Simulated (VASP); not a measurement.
# Rb2NaYF6 (Fm-3m) in VASP: single point with LDA

Aim: the single point of Rb2NaYF6 with LDA.

Program: VASP 6.6.1. These are calculated values, not measurements. Logs are shortened: lines on timing, memory, paths and dates and some standing lists are left out, and cuts for length are marked.

### Step 1. The cell of the first run

It takes space group Fm-3m (No. 225, cubic). Conventional cell: a = 8.895 Å, b = 8.895 Å, c = 8.895 Å, α = 90.00°, β = 90.00°, γ = 90.00°. Within 4.1 Å of Rb (site symmetry -43m) lie 12 F at 3.15 Å and 4 Na at 3.85 Å and 4 Y at 3.85 Å. Na (site symmetry m-3m) has 6 F at 2.28 Å within 3.0 Å. Y (site symmetry m-3m) has 6 F at 2.17 Å within 2.9 Å. F (site symmetry 4mm) has 1 Y at 2.17 Å and 1 Na at 2.28 Å within 2.9 Å.

### Step 2. Single point, LDA

The input, INCAR:

```
PREC     = Accurate       # precision mode
ENCUT    = 520            # plane-wave cutoff, eV
EDIFF    = 1E-6           # SCF threshold, eV
ISMEAR   = 0              # smearing method
SIGMA    = 0.01           # smearing width, eV
LREAL    = F              # projectors in reciprocal space
LASPH    = T              # aspherical terms in the spheres
NELM     = 60             # most SCF steps
ALGO     = Normal         # electronic algorithm
ISIF     = 2              # what is computed and relaxed
LWAVE    = F              # write WAVECAR
LCHARG   = F              # write CHGCAR
NBANDS   = 50             # bands
LUSENCCL = F
```

The input, KPOINTS:

```
regular mesh
0
Gamma
  2 2 2
```

The input, POSCAR:

```
Rb2NaYF6
1.0
    0.0000000000      4.4475000000      4.4475000000
    4.4475000000      0.0000000000      4.4475000000
    4.4475000000      4.4475000000      0.0000000000
Rb Na Y F
2 1 1 6
Direct
    0.2500000000      0.2500000000      0.2500000000
    0.7500000000      0.7500000000      0.7500000000
    0.5000000000      0.5000000000      0.5000000000
    0.0000000000      0.0000000000      0.0000000000
    0.7560000000      0.2440000000      0.2440000000
    0.2440000000      0.7560000000      0.2440000000
    0.2440000000      0.7560000000      0.7560000000
    0.7560000000      0.2440000000      0.7560000000
    0.2440000000      0.2440000000      0.7560000000
    0.7560000000      0.7560000000      0.2440000000
```

Potentials or basis: VASP PAW LDA potentials, release 64 (Rb_sv, Na_pv, Y_sv, F).

Run with:

```console
cat potpaw_LDA.64/Rb_sv/POTCAR potpaw_LDA.64/Na_pv/POTCAR potpaw_LDA.64/Y_sv/POTCAR potpaw_LDA.64/F/POTCAR > POTCAR
mpirun -np 1 vasp_std > vasp.out
```

OUTCAR:

```text
PREC = Accurate
   ENCUT = 520
   EDIFF = 1E-6
   ISMEAR = 0
   LREAL = F
   LASPH = T
   NELM = 60
   ISIF = 2

 ion  position               nearest neighbor table
   1  0.250  0.250  0.250-  10 3.15  10 3.15   9 3.15   9 3.15   7 3.15   8 3.15   7 3.15   8 3.15
                             5 3.15   5 3.15   6 3.15   6 3.15   3 3.85   4 3.85   4 3.85   4 3.85
   2  0.750  0.750  0.750-  10 3.15  10 3.15   9 3.15   9 3.15   6 3.15   8 3.15   5 3.15   8 3.15
                             7 3.15   6 3.15   7 3.15   5 3.15   4 3.85   3 3.85   3 3.85   4 3.85
   3  0.500  0.500  0.500-   5 2.28   6 2.28   7 2.28   8 2.28   9 2.28  10 2.28   1 3.85   1 3.85
                             1 3.85   2 3.85   1 3.85   2 3.85   2 3.85   2 3.85
   4  0.000  0.000  0.000-   5 2.17   6 2.17   7 2.17   8 2.17   9 2.17  10 2.17   2 3.85   2 3.85
                             1 3.85   2 3.85   2 3.85   1 3.85   1 3.85   1 3.85
   5  0.756  0.244  0.244-   4 2.17   3 2.28   1 3.15   2 3.15   2 3.15   1 3.15
   6  0.244  0.756  0.244-   4 2.17   3 2.28   1 3.15   2 3.15   2 3.15   1 3.15
   7  0.244  0.756  0.756-   4 2.17   3 2.28   2 3.15   2 3.15   1 3.15   1 3.15
   8  0.756  0.244  0.756-   4 2.17   3 2.28   2 3.15   2 3.15   1 3.15   1 3.15
   9  0.244  0.244  0.756-   4 2.17   3 2.28   1 3.15   2 3.15   2 3.15   1 3.15
  10  0.756  0.756  0.244-   4 2.17   3 2.28   2 3.15   2 3.15   1 3.15   1 3.15

  LATTYP: Found a face centered cubic cell.
 ALAT       =     8.8950000000

  Lattice vectors:

 A1 = (   0.0000000000,   4.4475000000,   4.4475000000)
 A2 = (   4.4475000000,   0.0000000000,   4.4475000000)
 A3 = (   4.4475000000,   4.4475000000,   0.0000000000)

Analysis of symmetry for initial positions (statically):
=====================================================================
 Subroutine PRICEL returns:
 Original cell was already a primitive cell.

 Routine SETGRP: Setting up the symmetry group for a
 face centered cubic supercell.

 Subroutine GETGRP returns: Found 48 space group operations
 (whereof 48 operations were pure point group operations)
 out of a pool of 48 trial point group operations.

The static configuration has the point symmetry O_h .

Analysis of symmetry for dynamics (positions and initial velocities):
=====================================================================
 Subroutine PRICEL returns:
 Original cell was already a primitive cell.

 Routine SETGRP: Setting up the symmetry group for a
 face centered cubic supercell.

 Subroutine GETGRP returns: Found 48 space group operations
 (whereof 48 operations were pure point group operations)
 out of a pool of 48 trial point group operations.

The dynamic configuration has the point symmetry O_h .

 Subroutine INISYM returns: Found 48 space group operations
 (whereof 48 operations are pure point group operations),
 and found     1 'primitive' translations

----------------------------------------------------------------------------------------

                                     Primitive cell

  volume of cell :     175.9454

  direct lattice vectors                    reciprocal lattice vectors
     0.000000000  4.447500000  4.447500000    -0.112422709  0.112422709  0.112422709
     4.447500000  0.000000000  4.447500000     0.112422709 -0.112422709  0.112422709
     4.447500000  4.447500000  0.000000000     0.112422709  0.112422709 -0.112422709

  length of vectors
     6.289714819  6.289714819  6.289714819     0.194721845  0.194721845  0.194721845

  position of ions in fractional coordinates (direct lattice)
     0.250000000  0.250000000  0.250000000
     0.750000000  0.750000000  0.750000000
     0.500000000  0.500000000  0.500000000
     0.000000000  0.000000000  0.000000000
     0.756000000  0.244000000  0.244000000
     0.244000000  0.756000000  0.244000000
     0.244000000  0.756000000  0.756000000
     0.756000000  0.244000000  0.756000000
     0.244000000  0.244000000  0.756000000
     0.756000000  0.756000000  0.244000000

  ion indices of the primitive-cell ions
   primitive index   ion index
                 1           1
                 2           2
                 3           3
                 4           4
                 5           5
                 6           6
                 7           7
                 8           8
                 9           9
                10          10

----------------------------------------------------------------------------------------

 KPOINTS: regular mesh

Automatic generation of k-mesh.
 Grid dimensions read from file:
 generate k-points for:    2    2    2

 Generating k-lattice:

  Cartesian coordinates                     Fractional coordinates (reciprocal lattice)
    -0.056211355  0.056211355  0.056211355     0.500000000  0.000000000  0.000000000
     0.056211355 -0.056211355  0.056211355     0.000000000  0.500000000  0.000000000
     0.056211355  0.056211355 -0.056211355     0.000000000  0.000000000  0.500000000

  Length of vectors
     0.097360922  0.097360922  0.097360922

  Shift w.r.t. Gamma in fractional coordinates (k-lattice)
     0.000000000  0.000000000  0.000000000

 Subroutine IBZKPT returns following result:
 ===========================================

 Found      3 irreducible k-points:

 Following reciprocal coordinates:
            Coordinates               Weight
  0.000000  0.000000  0.000000      1.000000
  0.500000  0.000000  0.000000      4.000000
  0.500000  0.500000  0.000000      3.000000
   k-points           NKPTS =      3   k-points in BZ     NKDIM =      3   number of bands    NBANDS=     50
   number of dos      NEDOS =    301   number of ions     NIONS =     10
   total plane-waves  NPLWV = 110592
   dimension x,y,z NGX =    48 NGY =   48 NGZ =   48
   dimension x,y,z NGXF=    96 NGYF=   96 NGZF=   96
   ions per type =               2   1   1   6
   NGX,Y,Z   is equivalent  to a cutoff of  12.69, 12.69, 12.69 a.u.
   NGXF,Y,Z  is equivalent  to a cutoff of  25.37, 25.37, 25.37 a.u.
 SYSTEM =  unknown system
   PREC   = accura    normal or accurate (medium, high low for compatibility)
   ISTART =      0    job   : 0-new  1-cont  2-samecut
   ICHARG =      2    charge: 1-file 2-atom 10-const
   ISPIN  =      1    spin polarized calculation?
   LNONCOLLINEAR =      F non collinear calculations
   LSORBIT =      F    spin-orbit coupling
   LASPH  =      T    aspherical Exc in radial PAW
   ENCUT  =  520.0 eV  38.22 Ry    6.18 a.u.  11.69 11.69 11.69*2*pi/ulx,y,z
   NELM   =     60;   NELMIN=  2; NELMDL= -5     # of ELM steps
   EDIFF  = 0.1E-05   stopping-criterion for ELM
   LREAL  =      F    real-space projection
   EDIFFG = 0.1E-04   stopping-criterion for IOM
   NSW    =      0    number of steps for IOM
   IBRION =     -1    ionic relax: 0-MD 1-quasi-New 2-CG
   NFREE  =      0    steps in history (QN), initial steepest desc. (CG)
   ISIF   =      2    stress and relaxation
   ISYM   =      2    0-nonsym 1-usesym 2-fastsym
   POTIM  = 0.5000    time-step for ionic-motion
   TEBEG  =    0.0;   TEEND  =   0.0 temperature during run
   PSTRESS=    0.0 pullay stress
   NELECT =      78.0000    total number of electrons
   NUPDOWN=      -1.0000    fix difference up-down
   EMIN   =  10.00;   EMAX   =-10.00  energy-range for DOS
   EFERMI =   0.00;   METHOD = LEGACY
   ISMEAR =     0;   SIGMA  =   0.01  broadening in eV -4-tet -1-fermi 0-gaus
   EFERMI_NEDOS =   21; number of points for ismear=-14 and -15
   IALGO  =     38    algorithm
   IMIX   =      4    mixing-type and parameters
     AMIX     =   0.40;   BMIX     =  1.00
     AMIX_MAG =   1.60;   BMIX_MAG =  1.00
  volume/ion in A,a.u.               =      17.59       118.73
  Fermi-wavevector in a.u.,A,eV,Ry     =   1.248285  2.358917 21.200807  1.558215
  Thomas-Fermi vector in A             =   2.382379
   LORBIT       =      0    0 simple, 1 ext, 2 COOP (PROOUT), +10 PAW based schemes
   GGA     = CA    functional components
   LHFCALC =     F    Hartree Fock is set to
   AEXX    =    0.0000 exact exchange contribution
   IVDW    =     0    specifies the selected vdW correction
   LEPSILON=     F    determine dielectric tensor
   LRPA    =     F    only Hartree local field effects (RPA)
 non-spin polarized calculation
 Gauss-broadening in eV      SIGMA  =   0.01
  energy-cutoff  :      520.00
  volume of cell :      175.95
 maximum number of plane-waves:      4766
 NGX is ok and might be reduce to    48
   NGX = 23   NGY = 23   NGZ = 23

 number of electron      77.9999977 magnetization

 Free energy of the ion-electron system (eV)
  ---------------------------------------------------
  ext. energy  EPLUGINS =         0.00000000
  ---------------------------------------------------
  free energy    TOTEN  =       -57.98164710 eV

  energy without entropy =      -57.98164710  energy(sigma->0) =      -57.98164710

 E-fermi :  -2.9097     XC(G=0):  -9.3979

 val. band max:       -3.0277147508   @ k =   0.0000   0.0000   0.0000
 cond. band min:       3.2500446822   @ k =   0.0000   0.0000   0.0000
 fundamental gap:      6.2777594330
 Fermi energy:        -2.9096514785

 k-point     1 :       0.0000    0.0000    0.0000
  band No.  band energies     occupation
      1     -40.6749      2.00000
      2     -25.5561      2.00000
      3     -25.5170      2.00000
      4     -22.8190      2.00000
      5     -22.8190      2.00000
      6     -22.8190      2.00000
[... 42 lines left out ...]
     49       8.8130      0.00000
     50       9.1747      0.00000

 k-point     2 :       0.5000    0.0000    0.0000
  band No.  band energies     occupation
      1     -40.6749      2.00000
      2     -25.5352      2.00000
      3     -25.5334      2.00000
      4     -22.8136      2.00000
      5     -22.7654      2.00000
      6     -22.7654      2.00000
[... 42 lines left out ...]
     49       8.1936      0.00000
     50       8.2856      0.00000

 k-point     3 :       0.5000    0.5000    0.0000
  band No.  band energies     occupation
      1     -40.6749      2.00000
      2     -25.5413      2.00000
      3     -25.5257      2.00000
      4     -22.8247      2.00000
      5     -22.8247      2.00000
      6     -22.8140      2.00000
[... 42 lines left out ...]
     49       8.1996      0.00000
     50       8.5433      0.00000

------------------------ aborting loop because EDIFF is reached ----------------------------------------

  FORCE on cell =-STRESS in cart. coord.  units (eV):
  Direction    XX          YY          ZZ          XY          YZ          ZX
  --------------------------------------------------------------------------------------
  -------------------------------------------------------------------------------------
  Total       -4.7242552     -4.7242552     -4.7242552      0.0000000      0.0000000     -0.0000000
  in kB      -43.0195702    -43.0195702    -43.0195702      0.0000000      0.0000000     -0.0000000
  external PRESSURE =     -43.0195702 kB  Pullay stress =       0.0000000 kB

 VOLUME and BASIS-vectors are now :
 -----------------------------------------------------------------------------
  energy-cutoff  :      520.00
  volume of cell :      175.95
      direct lattice vectors                 reciprocal lattice vectors
     0.000000000  4.447500000  4.447500000    -0.112422709  0.112422709  0.112422709
     4.447500000  0.000000000  4.447500000     0.112422709 -0.112422709  0.112422709
     4.447500000  4.447500000  0.000000000     0.112422709  0.112422709 -0.112422709

 POSITION                                       TOTAL-FORCE (eV/Angst)
 -----------------------------------------------------------------------------------
      2.22375      2.22375      2.22375         0.000000      0.000000     -0.000000
      6.67125      6.67125      6.67125         0.000000     -0.000000      0.000000
      4.44750      4.44750      4.44750         0.000000     -0.000000      0.000000
      0.00000      0.00000      0.00000         0.000000     -0.000000      0.000000
      2.17038      4.44750      4.44750        -0.270560     -0.000000      0.000000
      4.44750      2.17038      4.44750         0.000000     -0.270560      0.000000
      6.72462      4.44750      4.44750         0.270560     -0.000000      0.000000
      4.44750      6.72462      4.44750         0.000000      0.270560      0.000000
      4.44750      4.44750      2.17038         0.000000     -0.000000     -0.270560
      4.44750      4.44750      6.72462         0.000000     -0.000000      0.270560
 -----------------------------------------------------------------------------------
    total drift:                                0.000000      0.000000      0.000000

  FREE ENERGIE OF THE ION-ELECTRON SYSTEM (eV)
  ---------------------------------------------------
  free  energy   TOTEN  =       -57.9816470985 eV

  energy  without entropy=      -57.9816470985  energy(sigma->0) =      -57.98164710
```

Run time: 19 s. Hardware: 1 × NVIDIA H100 80GB with 1 thread of Intel Xeon Platinum 8481C at 2.70GHz (Sapphire Rapids), shared host; peak memory 1.4 GiB.

Results:

- Free energy: -57.9816 eV
- Pressure: -4.3 GPa
- Largest force: 0.271 eV/Å
- Band gap on the k mesh: 6.28 eV, direct

Forces in eV/Å, atoms in the order of the input:
```
Rb   0.000  0.000  0.000
Rb   0.000  0.000  0.000
Na   0.000  0.000  0.000
Y    0.000  0.000  0.000
F   -0.271  0.000  0.000
F    0.000 -0.271  0.000
F    0.271  0.000  0.000
F    0.000  0.271  0.000
F    0.000  0.000 -0.271
F    0.000  0.000  0.271
```

Levels at points of the mesh, in eV from the valence-band top:
```tsv
k point	band 35	band 36	band 37	band 38	band 39	band 40	band 41	band 42	band 43	band 44
(0.00, 0.00, 0.00)	-0.17	-0.17	0.00	0.00	0.00	6.28	8.22	8.22	8.22	8.89
(0.50, 0.00, 0.00)	-0.24	-0.24	-0.22	-0.22	-0.16	8.24	8.31	8.31	8.40	8.48
(0.50, 0.50, 0.00)	-0.43	-0.43	-0.24	-0.24	-0.01	8.33	8.40	8.42	8.42	9.13
```

Caveat: the k points lie up to 0.61 Å⁻¹ apart.
